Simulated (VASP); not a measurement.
# AgAu3 (Pm-3m) in VASP: notebook

The runs below take AgAu3 through single point, relaxation of cell and atoms, with PBE.

All numbers are computed with VASP 6.6.1; they aren't measurements. Logs are shortened: lines on timing, memory, paths and dates and some standing lists are left out, and cuts for length are marked.

## Step 1: Starting point

Symmetry: Pm-3m, No. 221, cubic system. Conventional cell: a = 4.152 Å, b = 4.152 Å, c = 4.152 Å, α = 90.00°, β = 90.00°, γ = 90.00°. Around Ag (site symmetry m-3m) lie 12 Au at 2.94 Å. Au (site symmetry 4/mmm) is surrounded by 4 Ag at 2.94 Å and 8 Au at 2.94 Å.

The cell comes from a database or a generator and needn't be the stable form of this composition.

## Step 2: Single point, PBE

INCAR reads:

```
SYSTEM = AgAu3
  PREC = Accurate
  ENCUT = 520
  EDIFF = 1E-6
  ISMEAR = 0
  SIGMA = 0.1
  LREAL = .False.
  LASPH = .True.
  NELM = 100
  ALGO = Fast
  ISIF = 2
  LWAVE = .False.
  LCHARG = .False.
  GGA = PE
  NBANDS = 30
```

KPOINTS reads:

```
Automatic mesh
0
Gamma
  10 10 10
  0 0 0
```

POSCAR reads:

```
AgAu3
1.0
    4.1519442608      0.0000000000      0.0000000000
    0.0000000000      4.1519442608      0.0000000000
    0.0000000000      0.0000000000      4.1519442608
Ag Au
1 3
Direct
    0.5000000000      0.5000000000      0.5000000000
    0.5000000000      0.0000000000      0.0000000000
    0.0000000000      0.5000000000      0.0000000000
    0.0000000000      0.0000000000      0.5000000000
```

Potentials or basis: VASP PAW PBE potentials, release 64 (Ag, Au).

Started as:

```console
> cat potpaw_PBE.64/Ag/POTCAR potpaw_PBE.64/Au/POTCAR > POTCAR
> mpirun -np 1 vasp_std > vasp.out
```

OUTCAR:

```text
SYSTEM = AgAu3
   PREC = Accurate
   ENCUT = 520
   EDIFF = 1E-6
   ISMEAR = 0
   LREAL = .False.
   LASPH = .True.
   NELM = 100
   ISIF = 2
   GGA = PE

 ion  position               nearest neighbor table
   1  0.500  0.500  0.500-   2 2.94   3 2.94   4 2.94   2 2.94   3 2.94   2 2.94   4 2.94   2 2.94
                             3 2.94   4 2.94   3 2.94   4 2.94
   2  0.500  0.000  0.000-   1 2.94   3 2.94   4 2.94   1 2.94   4 2.94   1 2.94   3 2.94   1 2.94
                             3 2.94   4 2.94   4 2.94   3 2.94
   3  0.000  0.500  0.000-   1 2.94   2 2.94   4 2.94   1 2.94   4 2.94   2 2.94   4 2.94   4 2.94
                             1 2.94   2 2.94   1 2.94   2 2.94
   4  0.000  0.000  0.500-   1 2.94   2 2.94   3 2.94   2 2.94   3 2.94   1 2.94   3 2.94   3 2.94
                             1 2.94   2 2.94   2 2.94   1 2.94

  LATTYP: Found a simple cubic cell.
 ALAT       =     4.1519442608

  Lattice vectors:

 A1 = (   4.1519442608,   0.0000000000,   0.0000000000)
 A2 = (   0.0000000000,   4.1519442608,   0.0000000000)
 A3 = (   0.0000000000,   0.0000000000,   4.1519442608)

Analysis of symmetry for initial positions (statically):
=====================================================================
 Subroutine PRICEL returns:
 Original cell was already a primitive cell.

 Routine SETGRP: Setting up the symmetry group for a
 simple cubic supercell.

 Subroutine GETGRP returns: Found 48 space group operations
 (whereof 48 operations were pure point group operations)
 out of a pool of 48 trial point group operations.

The static configuration has the point symmetry O_h .

Analysis of symmetry for dynamics (positions and initial velocities):
=====================================================================
 Subroutine PRICEL returns:
 Original cell was already a primitive cell.

 Routine SETGRP: Setting up the symmetry group for a
 simple cubic supercell.

 Subroutine GETGRP returns: Found 48 space group operations
 (whereof 48 operations were pure point group operations)
 out of a pool of 48 trial point group operations.

The dynamic configuration has the point symmetry O_h .

 Subroutine INISYM returns: Found 48 space group operations
 (whereof 48 operations are pure point group operations),
 and found     1 'primitive' translations

----------------------------------------------------------------------------------------

                                     Primitive cell

  volume of cell :      71.5739

  direct lattice vectors                    reciprocal lattice vectors
     4.151944261  0.000000000  0.000000000     0.240851018  0.000000000  0.000000000
     0.000000000  4.151944261  0.000000000     0.000000000  0.240851018  0.000000000
     0.000000000  0.000000000  4.151944261     0.000000000  0.000000000  0.240851018

  length of vectors
     4.151944261  4.151944261  4.151944261     0.240851018  0.240851018  0.240851018

  position of ions in fractional coordinates (direct lattice)
     0.500000000  0.500000000  0.500000000
     0.500000000  0.000000000  0.000000000
     0.000000000  0.500000000  0.000000000
     0.000000000  0.000000000  0.500000000

  ion indices of the primitive-cell ions
   primitive index   ion index
                 1           1
                 2           2
                 3           3
                 4           4

----------------------------------------------------------------------------------------

 KPOINTS: Automatic mesh

Automatic generation of k-mesh.
 Grid dimensions read from file:
 generate k-points for:   10   10   10

 Generating k-lattice:

  Cartesian coordinates                     Fractional coordinates (reciprocal lattice)
     0.024085102  0.000000000  0.000000000     0.100000000  0.000000000  0.000000000
     0.000000000  0.024085102  0.000000000     0.000000000  0.100000000  0.000000000
     0.000000000  0.000000000  0.024085102     0.000000000  0.000000000  0.100000000

  Length of vectors
     0.024085102  0.024085102  0.024085102

  Shift w.r.t. Gamma in fractional coordinates (k-lattice)
     0.000000000  0.000000000  0.000000000

 Subroutine IBZKPT returns following result:
 ===========================================

 Found     56 irreducible k-points:

 Following reciprocal coordinates:
            Coordinates               Weight
  0.000000  0.000000  0.000000      1.000000
  0.100000  0.000000  0.000000      6.000000
  0.200000  0.000000  0.000000      6.000000
  0.300000  0.000000  0.000000      6.000000
  0.400000  0.000000  0.000000      6.000000
  0.500000  0.000000  0.000000      3.000000
[... 16 lines left out ...]
  0.200000  0.100000  0.100000     24.000000
  0.300000  0.100000  0.100000     24.000000
 [... further k-points ...]
   k-points           NKPTS =     56   k-points in BZ     NKDIM =     56   number of bands    NBANDS=     30
   number of dos      NEDOS =    301   number of ions     NIONS =      4
   total plane-waves  NPLWV =  32768
   dimension x,y,z NGX =    32 NGY =   32 NGZ =   32
   dimension x,y,z NGXF=    64 NGYF=   64 NGZF=   64
   ions per type =               1   3
   NGX,Y,Z   is equivalent  to a cutoff of  12.81, 12.81, 12.81 a.u.
   NGXF,Y,Z  is equivalent  to a cutoff of  25.63, 25.63, 25.63 a.u.
 SYSTEM =  AgAu3
   PREC   = accura    normal or accurate (medium, high low for compatibility)
   ISTART =      0    job   : 0-new  1-cont  2-samecut
   ICHARG =      2    charge: 1-file 2-atom 10-const
   ISPIN  =      1    spin polarized calculation?
   LNONCOLLINEAR =      F non collinear calculations
   LSORBIT =      F    spin-orbit coupling
   LASPH  =      T    aspherical Exc in radial PAW
   ENCUT  =  520.0 eV  38.22 Ry    6.18 a.u.   7.72  7.72  7.72*2*pi/ulx,y,z
   NELM   =    100;   NELMIN=  2; NELMDL= -5     # of ELM steps
   EDIFF  = 0.1E-05   stopping-criterion for ELM
   LREAL  =      F    real-space projection
   EDIFFG = 0.1E-04   stopping-criterion for IOM
   NSW    =      0    number of steps for IOM
   IBRION =     -1    ionic relax: 0-MD 1-quasi-New 2-CG
   NFREE  =      0    steps in history (QN), initial steepest desc. (CG)
   ISIF   =      2    stress and relaxation
   ISYM   =      2    0-nonsym 1-usesym 2-fastsym
   POTIM  = 0.5000    time-step for ionic-motion
   TEBEG  =    0.0;   TEEND  =   0.0 temperature during run
   PSTRESS=    0.0 pullay stress
   NELECT =      44.0000    total number of electrons
   NUPDOWN=      -1.0000    fix difference up-down
   EMIN   =  10.00;   EMAX   =-10.00  energy-range for DOS
   EFERMI =   0.00;   METHOD = LEGACY
   ISMEAR =     0;   SIGMA  =   0.10  broadening in eV -4-tet -1-fermi 0-gaus
   EFERMI_NEDOS =   21; number of points for ismear=-14 and -15
   IALGO  =     68    algorithm
   IMIX   =      4    mixing-type and parameters
     AMIX     =   0.40;   BMIX     =  1.00
     AMIX_MAG =   1.60;   BMIX_MAG =  1.00
  volume/ion in A,a.u.               =      17.89       120.75
  Fermi-wavevector in a.u.,A,eV,Ry     =   1.392005  2.630509 26.363718  1.937679
  Thomas-Fermi vector in A             =   2.515790
   LORBIT       =      0    0 simple, 1 ext, 2 COOP (PROOUT), +10 PAW based schemes
   GGA     = PE    functional components
   LHFCALC =     F    Hartree Fock is set to
   AEXX    =    0.0000 exact exchange contribution
   IVDW    =     0    specifies the selected vdW correction
   LEPSILON=     F    determine dielectric tensor
   LRPA    =     F    only Hartree local field effects (RPA)
 non-spin polarized calculation
 RMM-DIIS sequential band-by-band and
 Gauss-broadening in eV      SIGMA  =   0.10
  energy-cutoff  :      520.00
  volume of cell :       71.57
 maximum number of plane-waves:      1956
 NGX is ok and might be reduce to    32
   NGX = 15   NGY = 15   NGZ = 15

 number of electron      43.9999999 magnetization

 Free energy of the ion-electron system (eV)
  ---------------------------------------------------
  ext. energy  EPLUGINS =         0.00000000
  ---------------------------------------------------
  free energy    TOTEN  =       -12.56299793 eV

  energy without entropy =      -12.55667528  energy(sigma->0) =      -12.55983660

 E-fermi :   8.3874     XC(G=0): -12.3006

 val. band max:        8.3856845640   @ k =   0.3000   0.3000   0.1000
 cond. band min:       8.4015798118   @ k =   0.3000   0.3000   0.0000
 fundamental gap:      0.0158952478
 Fermi energy:         8.3874125345

 k-point     1 :       0.0000    0.0000    0.0000
  band No.  band energies     occupation
      1      -0.4807      2.00000
      2       1.9711      2.00000
      3       1.9850      2.00000
      4       1.9850      2.00000
      5       2.2155      2.00000
      6       2.2155      2.00000
[... 22 lines left out ...]
     29      18.4264      0.00000
     30      18.4279      0.00000

 k-point     2 :       0.1000    0.0000    0.0000
  band No.  band energies     occupation
      1      -0.3722      2.00000
      2       2.0190      2.00000
      3       2.0405      2.00000
      4       2.0549      2.00000
      5       2.2525      2.00000
      6       2.2721      2.00000
[... 22 lines left out ...]
     29      18.2502      0.00000
     30      18.2544      0.00000

 k-point     3 :       0.2000    0.0000    0.0000
  band No.  band energies     occupation
      1      -0.0536      2.00000
      2       2.1195      2.00000
      3       2.2242      2.00000
      4       2.2530      2.00000
      5       2.3612      2.00000
      6       2.4417      2.00000
[... 22 lines left out ...]
     29      17.6569      0.00000
     30      17.7466      0.00000

 k-point     4 :       0.3000    0.0000    0.0000
  band No.  band energies     occupation
      1       0.4497      2.00000
      2       2.2264      2.00000
      3       2.4904      2.00000
      4       2.5343      2.00000
      5       2.5392      2.00000
      6       2.7227      2.00000
[... 616 lines left out ...]
     29      17.6392      0.00000
     30      17.8594      0.00000

 k-point    23 :       0.2000    0.1000    0.1000
  band No.  band energies     occupation
      1       0.1462      2.00000
      2       2.2379      2.00000
      3       2.2955      2.00000
      4       2.2987      2.00000
      5       2.4808      2.00000
      6       2.5601      2.00000
[... 22 lines left out ...]
     29      17.2675      0.00000
     30      18.5557      0.00000

 k-point    24 :       0.3000    0.1000    0.1000
  band No.  band energies     occupation
      1       0.6303      2.00000
      2       2.3450      2.00000
      3       2.5361      2.00000
      4       2.5488      2.00000
      5       2.6509      2.00000
      6       2.8429      2.00000
[... 22 lines left out ...]
     29      18.2152      0.00000
     30      18.8233      0.00000

 [... further k-points ...]
[... 5 lines left out ...]
  --------------------------------------------------------------------------------------
  -------------------------------------------------------------------------------------
  Total       -0.1023776     -0.1023776     -0.1023776      0.0000000      0.0000000      0.0000000
  in kB       -2.2917160     -2.2917160     -2.2917160      0.0000000      0.0000000      0.0000000
  external PRESSURE =      -2.2917160 kB  Pullay stress =       0.0000000 kB

 VOLUME and BASIS-vectors are now :
 -----------------------------------------------------------------------------
  energy-cutoff  :      520.00
  volume of cell :       71.57
      direct lattice vectors                 reciprocal lattice vectors
     4.151944261  0.000000000  0.000000000     0.240851018  0.000000000  0.000000000
     0.000000000  4.151944261  0.000000000     0.000000000  0.240851018  0.000000000
     0.000000000  0.000000000  4.151944261     0.000000000  0.000000000  0.240851018

 POSITION                                       TOTAL-FORCE (eV/Angst)
 -----------------------------------------------------------------------------------
      2.07597      2.07597      2.07597         0.000000      0.000000      0.000000
      2.07597      0.00000      0.00000         0.000000      0.000000      0.000000
      0.00000      2.07597      0.00000         0.000000      0.000000      0.000000
      0.00000      0.00000      2.07597         0.000000      0.000000      0.000000
 -----------------------------------------------------------------------------------
    total drift:                                0.000000      0.000000     -0.000000

  FREE ENERGIE OF THE ION-ELECTRON SYSTEM (eV)
  ---------------------------------------------------
  free  energy   TOTEN  =       -12.5629979277 eV

  energy  without entropy=      -12.5566752793  energy(sigma->0) =      -12.55983660
```

It took 45 s on 1 thread of AMD EPYC 9R45 (Zen 5), shared host; peak memory 0.21 GiB.

What came out:

- Free energy: -12.5630 eV
- Pressure: -0.2 GPa
- Band gap on the k mesh: none (metal or under the smearing width)

Spin-orbit coupling is left out, which matters for the levels of Au.

(Continued in part 2 of 2.)
